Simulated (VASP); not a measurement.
# Si (P6_3/mmc) in VASP: a series of runs

Runs on Si. Level: PBE. Tasks: single point.

All numbers are computed with VASP 6.6.1; they aren't measurements. Logs are shortened: lines on timing, memory, paths and dates and some standing lists are left out, and cuts for length are marked.

**1. The structure**

The structure is hexagonal, space group P6_3/mmc (No. 194). The conventional cell has a = 2.444 Å, b = 2.444 Å, c = 4.152 Å, α = 90.00°, β = 90.00°, γ = 120.00°. Si (site symmetry -6m2) has 12 Si at 2.44 to 2.51 Å as nearest neighbours.

This isn't the form of Si at room conditions, which is diamond.

**2. Single point, PBE**

INCAR reads:

```
PREC = Accurate
ENCUT = 520
EDIFF = 1E-6
ISMEAR = -1
SIGMA = 0.3
LREAL = F
LASPH = T
NELM = 80
ALGO = Normal
ISIF = 2
LWAVE = F
LCHARG = T
GGA = PE
LELF = T
LVHAR = T
NBANDS = 11
```

KPOINTS reads:

```
regular mesh
0
Gamma
  14 14 7
```

POSCAR reads:

```
Si
1.0
    2.4440000000      0.0000000000      0.0000000000
   -1.2220000000      2.1165660000      0.0000000000
    0.0000000000      0.0000000000      4.1520000000
Si
2
Direct
    0.3333333333      0.6666666667      0.2500000000
    0.6666666667      0.3333333333      0.7500000000
```

Potentials or basis: VASP PAW PBE potentials, release 64 (Si).

The run is started by

```bash
cat potpaw_PBE.64/Si/POTCAR > POTCAR
mpirun -np 1 vasp_std > vasp.out
```

OUTCAR:

```text
PREC = Accurate
   ENCUT = 520
   EDIFF = 1E-6
   ISMEAR = -1
   LREAL = F
   LASPH = T
   NELM = 80
   ISIF = 2
   GGA = PE

 ion  position               nearest neighbor table
   1  0.333  0.667  0.250-   2 2.51   2 2.51   2 2.51   2 2.51   2 2.51   2 2.51
   2  0.667  0.333  0.750-   1 2.51   1 2.51   1 2.51   1 2.51   1 2.51   1 2.51

  LATTYP: Found a hexagonal cell.
 ALAT       =     2.4440000000
 C/A-ratio  =     1.6988543372

  Lattice vectors:

 A1 = (   2.4440000000,   0.0000000000,   0.0000000000)
 A2 = (  -1.2220000000,   2.1165660000,   0.0000000000)
 A3 = (   0.0000000000,   0.0000000000,   4.1520000000)

Analysis of symmetry for initial positions (statically):
=====================================================================
 Subroutine PRICEL returns:
 Original cell was already a primitive cell.

 Routine SETGRP: Setting up the symmetry group for a
 hexagonal supercell.

 Subroutine GETGRP returns: Found 24 space group operations
 (whereof 12 operations were pure point group operations)
 out of a pool of 24 trial point group operations.

The static configuration has the point symmetry D_3d.
 The point group associated with its full space group is D_6h.

Analysis of symmetry for dynamics (positions and initial velocities):
=====================================================================
 Subroutine PRICEL returns:
 Original cell was already a primitive cell.

 Routine SETGRP: Setting up the symmetry group for a
 hexagonal supercell.

 Subroutine GETGRP returns: Found 24 space group operations
 (whereof 12 operations were pure point group operations)
 out of a pool of 24 trial point group operations.

The dynamic configuration has the point symmetry D_3d.
 The point group associated with its full space group is D_6h.

 Subroutine INISYM returns: Found 24 space group operations
 (whereof 12 operations are pure point group operations),
 and found     1 'primitive' translations

----------------------------------------------------------------------------------------

                                     Primitive cell

  volume of cell :      21.4778

  direct lattice vectors                    reciprocal lattice vectors
     2.444000000  0.000000000  0.000000000     0.409165303  0.236231707  0.000000000
    -1.222000000  2.116566000  0.000000000     0.000000000  0.472463415  0.000000000
     0.000000000  0.000000000  4.152000000     0.000000000  0.000000000  0.240847784

  length of vectors
[... 85 lines left out ...]
   NSW    =      0    number of steps for IOM
   IBRION =     -1    ionic relax: 0-MD 1-quasi-New 2-CG
   NFREE  =      0    steps in history (QN), initial steepest desc. (CG)
   ISIF   =      2    stress and relaxation
   ISYM   =      2    0-nonsym 1-usesym 2-fastsym
   POTIM  = 0.5000    time-step for ionic-motion
   TEBEG  =    0.0;   TEEND  =   0.0 temperature during run
   PSTRESS=    0.0 pullay stress
   NELECT =       8.0000    total number of electrons
   NUPDOWN=      -1.0000    fix difference up-down
   EMIN   =  10.00;   EMAX   =-10.00  energy-range for DOS
   EFERMI =   0.00;   METHOD = LEGACY
   ISMEAR =    -1;   SIGMA  =   0.30  broadening in eV -4-tet -1-fermi 0-gaus
   EFERMI_NEDOS =   21; number of points for ismear=-14 and -15
   IALGO  =     38    algorithm
   IMIX   =      4    mixing-type and parameters
     AMIX     =   0.40;   BMIX     =  1.00
     AMIX_MAG =   1.60;   BMIX_MAG =  1.00
  volume/ion in A,a.u.               =      10.74        72.47
  Fermi-wavevector in a.u.,A,eV,Ry     =   1.177899  2.225906 18.877348  1.387446
  Thomas-Fermi vector in A             =   2.314237
   LORBIT       =      0    0 simple, 1 ext, 2 COOP (PROOUT), +10 PAW based schemes
   GGA     = PE    functional components
   LHFCALC =     F    Hartree Fock is set to
   AEXX    =    0.0000 exact exchange contribution
   IVDW    =     0    specifies the selected vdW correction
   LEPSILON=     F    determine dielectric tensor
   LRPA    =     F    only Hartree local field effects (RPA)
 non-spin polarized calculation
  energy-cutoff  :      520.00
  volume of cell :       21.48
 maximum number of plane-waves:       598
   NGX =  9   NGY =  9   NGZ = 15

 number of electron       8.0000001 magnetization

 Free energy of the ion-electron system (eV)
  ---------------------------------------------------
  ext. energy  EPLUGINS =         0.00000000
  ---------------------------------------------------
  free energy    TOTEN  =        -9.08800350 eV

  energy without entropy =       -8.88290921  energy(sigma->0) =       -8.98545635

 E-fermi :  14.5605     XC(G=0): -12.4401

 val. band max:       14.5152600229   @ k =   0.4286   0.0714   0.1429
 cond. band min:      14.5708896913   @ k =   0.2857   0.2143   0.4286
 fundamental gap:      0.0556296684
 Fermi energy:        14.5605400601

 k-point     1 :       0.0000    0.0000    0.0000
  band No.  band energies     occupation
      1      -2.9079      2.00000
      2       5.3102      2.00000
      3       5.3454      2.00000
      4      26.0483      0.00000
      5      26.0483      0.00000
      6      26.3967      0.00000
      7      26.4321      0.00000
      8      26.4321      0.00000
      9      28.5655      0.00000
     10      30.8737      0.00000
     11      31.9305      0.00000
[... 309 lines left out ...]
 k-point    24 :       0.3571    0.2857    0.0000
  band No.  band energies     occupation
      1       6.7914      2.00000
      2       6.9130      2.00000
      3       8.9787      2.00000
      4      14.1300      1.61542
      5      14.1307      1.61463
      6      15.0263      0.34945
      7      16.2572      0.00697
      8      17.6451      0.00007
      9      17.8251      0.00004
     10      33.7805      0.00000
     11      35.8342      0.00000

 [... further k-points ...]
[... 5 lines left out ...]
  --------------------------------------------------------------------------------------
  -------------------------------------------------------------------------------------
  Total        6.6163773      6.6163768      6.6980027     -0.0000000      0.0000000      0.0000000
  in kB      493.5606030    493.5605625    499.6495958     -0.0000000      0.0000000      0.0000000
  external PRESSURE =     495.5902538 kB  Pullay stress =       0.0000000 kB

 VOLUME and BASIS-vectors are now :
 -----------------------------------------------------------------------------
  energy-cutoff  :      520.00
  volume of cell :       21.48
      direct lattice vectors                 reciprocal lattice vectors
     2.444000000  0.000000000  0.000000000     0.409165303  0.236231707  0.000000000
    -1.222000000  2.116566000  0.000000000     0.000000000  0.472463415  0.000000000
     0.000000000  0.000000000  4.152000000     0.000000000  0.000000000  0.240847784

 POSITION                                       TOTAL-FORCE (eV/Angst)
 -----------------------------------------------------------------------------------
     -0.00000      1.41104      1.03800         0.000000      0.000000      0.000000
      1.22200      0.70552      3.11400        -0.000000      0.000000      0.000000
 -----------------------------------------------------------------------------------
    total drift:                                0.000000     -0.000000     -0.000000

  FREE ENERGIE OF THE ION-ELECTRON SYSTEM (eV)
  ---------------------------------------------------
  free  energy   TOTEN  =        -9.0880034960 eV

  energy  without entropy=       -8.8829092077  energy(sigma->0) =       -8.98545635
```

stdout:

```text
POSCAR found type information on POSCAR Si
 POSCAR found :  1 types and       2 ions
 scaLAPACK will be used
 LDA part: xc-table for (Slater+PW92), standard interpolation
 POSCAR, INCAR and KPOINTS ok, starting setup
 FFT: planning ... GRIDC
 FFT: planning ... GRID_SOFT
 FFT: planning ... GRID
 WAVECAR not read
 entering main loop
```

Run time: 30 s. Hardware: 1 thread of Intel Xeon 6975P-C, shared host; peak memory 0.11 GiB.

What came out:

```yaml
Free_energy: -9.0880 eV
Pressure: 49.6 GPa
Band_gap_on_the_k_mesh: none (metal or under the smearing width)
```

Stress tensor (GPa, compression positive):
```
49.36  0.00  0.00
 0.00 49.36  0.00
 0.00  0.00 49.96
```

Caveat: the pressure on the cell as given is tens of GPa.

**3. Single point, PBE**

INCAR reads:

```
SYSTEM = Si
PREC = Accurate
ENCUT = 520
EDIFF = 1E-6
ISMEAR = -1
SIGMA = 0.2
LREAL = .FALSE.
LASPH = .TRUE.
NELM = 60
ALGO = Normal
ISIF = 2
LWAVE = .FALSE.
LCHARG = .TRUE.
GGA = PE
LELF = .TRUE.
LVHAR = .TRUE.
NBANDS = 11
```

KPOINTS reads:

```
Automatic mesh
0
G
  14 14 7
  0 0 0
```

POSCAR is that of step 2.

Potentials or basis: VASP PAW PBE potentials, release 64 (Si).

The run is started by

```bash
cat potpaw_PBE.64/Si/POTCAR > POTCAR
mpirun -np 1 vasp_std > vasp.out
```

Wall time 28 s (1 thread of Intel Xeon 6975P-C, shared host); peak memory 0.11 GiB.

Results (log left out):

| Property | Result |
| --- | --- |
| Free energy | -9.0307 eV |
| Pressure | 49.4 GPa |
| Band gap on the k mesh | none (metal or under the smearing width) |

Stress tensor (GPa, compression positive):
```
48.79  0.00  0.00
 0.00 48.79  0.00
 0.00  0.00 50.49
```

Levels at points of the mesh, in eV from the Fermi level:
```
           k point  band 1  band 2  band 3  band 4  band 5  band 6  band 7  band 8
(0.00, 0.00, 0.00)  -17.47   -9.25   -9.22   11.49   11.49   11.83   11.87   11.87
(0.50, 0.00, 0.00)   -9.64   -9.52   -2.25   -1.94   -1.01   -0.92    4.89    7.25
```

Caveat: the pressure on the cell as given is tens of GPa.

**4. Single point, PBE**

INCAR reads:

```
SYSTEM = Si
PREC     = Accurate       ! precision mode
ENCUT    = 520            ! plane-wave cutoff, eV
EDIFF    = 1E-7           ! SCF threshold, eV
ISMEAR   = -1             ! smearing method
SIGMA    = 0.1            ! smearing width, eV
LREAL    = .FALSE.        ! projectors in reciprocal space
LASPH    = .TRUE.         ! aspherical terms in the spheres
NELM     = 80             ! most SCF steps
ALGO     = Normal         ! electronic algorithm
ISIF     = 2              ! what is computed and relaxed
LWAVE    = .FALSE.        ! write WAVECAR
LCHARG   = .FALSE.        ! write CHGCAR
GGA      = PE             ! functional
NBANDS   = 11             ! bands
```

KPOINTS is that of step 3.

POSCAR is that of step 3.

Potentials or basis: VASP PAW PBE potentials, release 64 (Si).

The run is started by

```bash
cat potpaw_PBE.64/Si/POTCAR > POTCAR
mpirun -np 1 vasp_std > vasp.out
```

OUTCAR:

```text
SYSTEM = Si
   PREC = Accurate
   ENCUT = 520
   EDIFF = 1E-7
   ISMEAR = -1
   LREAL = .FALSE.
   LASPH = .TRUE.
   NELM = 80
   ISIF = 2
   GGA = PE

 ion  position               nearest neighbor table
   1  0.333  0.667  0.250-   2 2.51   2 2.51   2 2.51   2 2.51   2 2.51   2 2.51
   2  0.667  0.333  0.750-   1 2.51   1 2.51   1 2.51   1 2.51   1 2.51   1 2.51

  LATTYP: Found a hexagonal cell.
 ALAT       =     2.4440000000
 C/A-ratio  =     1.6988543372

  Lattice vectors:
[... 515 lines left out ...]
      4      14.1293      1.97649
      5      14.1324      1.97575
      6      15.0252      0.02138
      7      16.2575      0.00000
      8      17.6453      0.00000
      9      17.8255      0.00000
     10      33.7806      0.00000
     11      35.8130      0.00000

 [... further k-points ...]
[... 5 lines left out ...]
  --------------------------------------------------------------------------------------
  -------------------------------------------------------------------------------------
  Total        6.4515138      6.4515132      6.9107630      0.0000000      0.0000000      0.0000000
  in kB      481.2623070    481.2622675    515.5208328      0.0000000      0.0000000      0.0000000
  external PRESSURE =     492.6818024 kB  Pullay stress =       0.0000000 kB

 VOLUME and BASIS-vectors are now :
 -----------------------------------------------------------------------------
  energy-cutoff  :      520.00
  volume of cell :       21.48
      direct lattice vectors                 reciprocal lattice vectors
     2.444000000  0.000000000  0.000000000     0.409165303  0.236231707  0.000000000
    -1.222000000  2.116566000  0.000000000     0.000000000  0.472463415  0.000000000
     0.000000000  0.000000000  4.152000000     0.000000000  0.000000000  0.240847784

 POSITION                                       TOTAL-FORCE (eV/Angst)
 -----------------------------------------------------------------------------------
     -0.00000      1.41104      1.03800         0.000000     -0.000000      0.000000
      1.22200      0.70552      3.11400        -0.000000      0.000000      0.000000
 -----------------------------------------------------------------------------------
    total drift:                                0.000000     -0.000000     -0.000000

  FREE ENERGIE OF THE ION-ELECTRON SYSTEM (eV)
  ---------------------------------------------------
  free  energy   TOTEN  =        -8.9956222321 eV

  energy  without entropy=       -8.9715173497  energy(sigma->0) =       -8.98356979
```

OSZICAR:

```text
N       E                     dE             d eps       ncg     rms          rms(c)
DAV:   1     0.715045450135E+01    0.71505E+01   -0.36752E+03  2120   0.634E+02
DAV:   2    -0.868919669618E+01   -0.15840E+02   -0.15112E+02  2758   0.932E+01
DAV:   3    -0.906747448970E+01   -0.37828E+00   -0.37425E+00  2784   0.113E+01
DAV:   4    -0.906846207575E+01   -0.98759E-03   -0.98745E-03  2587   0.712E-01
DAV:   5    -0.906846430563E+01   -0.22299E-05   -0.22305E-05  2646   0.317E-02    0.673E+00
DAV:   6    -0.902312385996E+01    0.45340E-01   -0.64173E-03  2483   0.420E-01    0.377E+00
DAV:   7    -0.899588136013E+01    0.27242E-01   -0.13535E-02  2346   0.617E-01    0.217E-01
DAV:   8    -0.899562689283E+01    0.25447E-03   -0.16871E-04  3005   0.935E-02    0.340E-02
DAV:   9    -0.899562314706E+01    0.37458E-05   -0.47769E-06  2576   0.130E-02    0.251E-03
DAV:  10    -0.899562239404E+01    0.75302E-06   -0.20708E-07  2568   0.259E-03    0.787E-04
DAV:  11    -0.899562226808E+01    0.12596E-06   -0.13075E-08  1605   0.799E-04    0.236E-04
DAV:  12    -0.899562223211E+01    0.35974E-07   -0.89050E-10  1536   0.230E-04
   1 F= -.89956222E+01 E0= -.89835698E+01  d E =-.241049E-01
```

stdout:

```text
POSCAR found type information on POSCAR Si
 POSCAR found :  1 types and       2 ions
 scaLAPACK will be used
 LDA part: xc-table for (Slater+PW92), standard interpolation
 POSCAR, INCAR and KPOINTS ok, starting setup
 FFT: planning ... GRIDC
 FFT: planning ... GRID_SOFT
 FFT: planning ... GRID
 WAVECAR not read
 entering main loop
```

It took 30 s on 1 thread of Intel Xeon 6975P-C, shared host; peak memory 0.1 GiB.

What came out:

| Property | Result |
| --- | --- |
| Free energy | -8.9956 eV |
| Pressure | 49.3 GPa |
| Band gap on the k mesh | none (metal or under the smearing width) |

Levels at points of the mesh, in eV from the Fermi level:
```tsv
k point	band 1	band 2	band 3	band 4	band 5	band 6	band 7	band 8
(0.00, 0.00, 0.00)	-17.48	-9.26	-9.23	11.48	11.48	11.82	11.86	11.86
(0.50, 0.00, 0.00)	-9.65	-9.53	-2.26	-1.95	-1.02	-0.93	4.88	7.24
```

Caveat: the pressure on the cell as given is tens of GPa.

**5. Single point, PBE**

INCAR reads:

```
  ALGO = Normal
  EDIFF = 1E-6
  ENCUT = 520
  GGA = PE
  ISIF = 2
  ISMEAR = -1
  LASPH = True
  LCHARG = True
  LELF = True
  LREAL = False
  LVHAR = True
  LWAVE = False
  NBANDS = 11
  NELM = 60
  PREC = Accurate
  SIGMA = 0.05
```

KPOINTS reads:

```
k-points
0
Gamma
  14 14 7
```

POSCAR is that of step 4.

Potentials or basis: VASP PAW PBE potentials, release 64 (Si).

The run is started by

```bash
cat potpaw_PBE.64/Si/POTCAR > POTCAR
mpirun -np 1 vasp_std > vasp.out
```

OUTCAR:

```text
EDIFF = 1E-6
   ENCUT = 520
   GGA = PE
   ISIF = 2
   ISMEAR = -1
   LASPH = True
   LREAL = False
   NELM = 60
   PREC = Accurate

 ion  position               nearest neighbor table
   1  0.333  0.667  0.250-   2 2.51   2 2.51   2 2.51   2 2.51   2 2.51   2 2.51
   2  0.667  0.333  0.750-   1 2.51   1 2.51   1 2.51   1 2.51   1 2.51   1 2.51

  LATTYP: Found a hexagonal cell.
 ALAT       =     2.4440000000
 C/A-ratio  =     1.6988543372

  Lattice vectors:

[... 515 lines left out ...]
      5      14.1326      1.99975
      6      15.0253      0.00028
      7      16.2574      0.00000
      8      17.6454      0.00000
      9      17.8254      0.00000
     10      33.7806      0.00000
     11      35.8337      0.00000

 [... further k-points ...]
[... 5 lines left out ...]
  --------------------------------------------------------------------------------------
  -------------------------------------------------------------------------------------
  Total        6.3816290      6.3816285      7.0533492     -0.0000000     -0.0000000      0.0000000
  in kB      476.0491292    476.0490901    526.1573055     -0.0000000     -0.0000000      0.0000000
  external PRESSURE =     492.7518416 kB  Pullay stress =       0.0000000 kB

 VOLUME and BASIS-vectors are now :
 -----------------------------------------------------------------------------
  energy-cutoff  :      520.00
  volume of cell :       21.48
      direct lattice vectors                 reciprocal lattice vectors
     2.444000000  0.000000000  0.000000000     0.409165303  0.236231707  0.000000000
    -1.222000000  2.116566000  0.000000000     0.000000000  0.472463415  0.000000000
     0.000000000  0.000000000  4.152000000     0.000000000  0.000000000  0.240847784

 POSITION                                       TOTAL-FORCE (eV/Angst)
 -----------------------------------------------------------------------------------
     -0.00000      1.41104      1.03800         0.000000      0.000000      0.000000
      1.22200      0.70552      3.11400        -0.000000     -0.000000      0.000000
 -----------------------------------------------------------------------------------
    total drift:                                0.000000     -0.000000     -0.000000

  FREE ENERGIE OF THE ION-ELECTRON SYSTEM (eV)
  ---------------------------------------------------
  free  energy   TOTEN  =        -8.9862367270 eV

  energy  without entropy=       -8.9794754839  energy(sigma->0) =       -8.98285611
```

It took 25 s on 1 thread of Intel Xeon 6975P-C, shared host; peak memory 0.11 GiB.

Results:

```
Free energy            : -8.9862 eV
Pressure               : 49.3 GPa
Band gap on the k mesh : none (metal or under the smearing width)
```

Levels at points of the mesh, in eV from the Fermi level:
| k point | band 1 | band 2 | band 3 | band 4 | band 5 | band 6 | band 7 | band 8 | band 9 |
| --- | --- | --- | --- | --- | --- | --- | --- | --- | --- |
| (0.00, 0.00, 0.00) | -17.49 | -9.27 | -9.24 | 11.47 | 11.47 | 11.81 | 11.85 | 11.85 | 13.98 |
| (0.50, 0.00, 0.00) | -9.66 | -9.54 | -2.27 | -1.96 | -1.03 | -0.94 | 4.87 | 7.23 | 11.74 |

Caveat: the pressure on the cell as given is tens of GPa.

**6. The runs side by side**

```csv
smearing,gap on the mesh (eV),pressure (GPa)
fermi-dirac 0.3 eV,none,49.6
fermi-dirac 0.2 eV,none,49.4
fermi-dirac 0.1 eV,none,49.3
fermi-dirac 0.05 eV,none,49.3
```

Alike in all rows: task single point; level PBE; potentials or basis VASP PAW PBE potentials, release 64 (Si); no spin polarisation; cell as given; k mesh 14 × 14 × 7; cutoff (eV) 520.

Every run on the cell as given and a fine mesh finds a metal.

Caveats: the pressure on the cell as given is tens of GPa.

Total energies depend on the potentials used, so only differences within one code and one set of settings carry meaning.
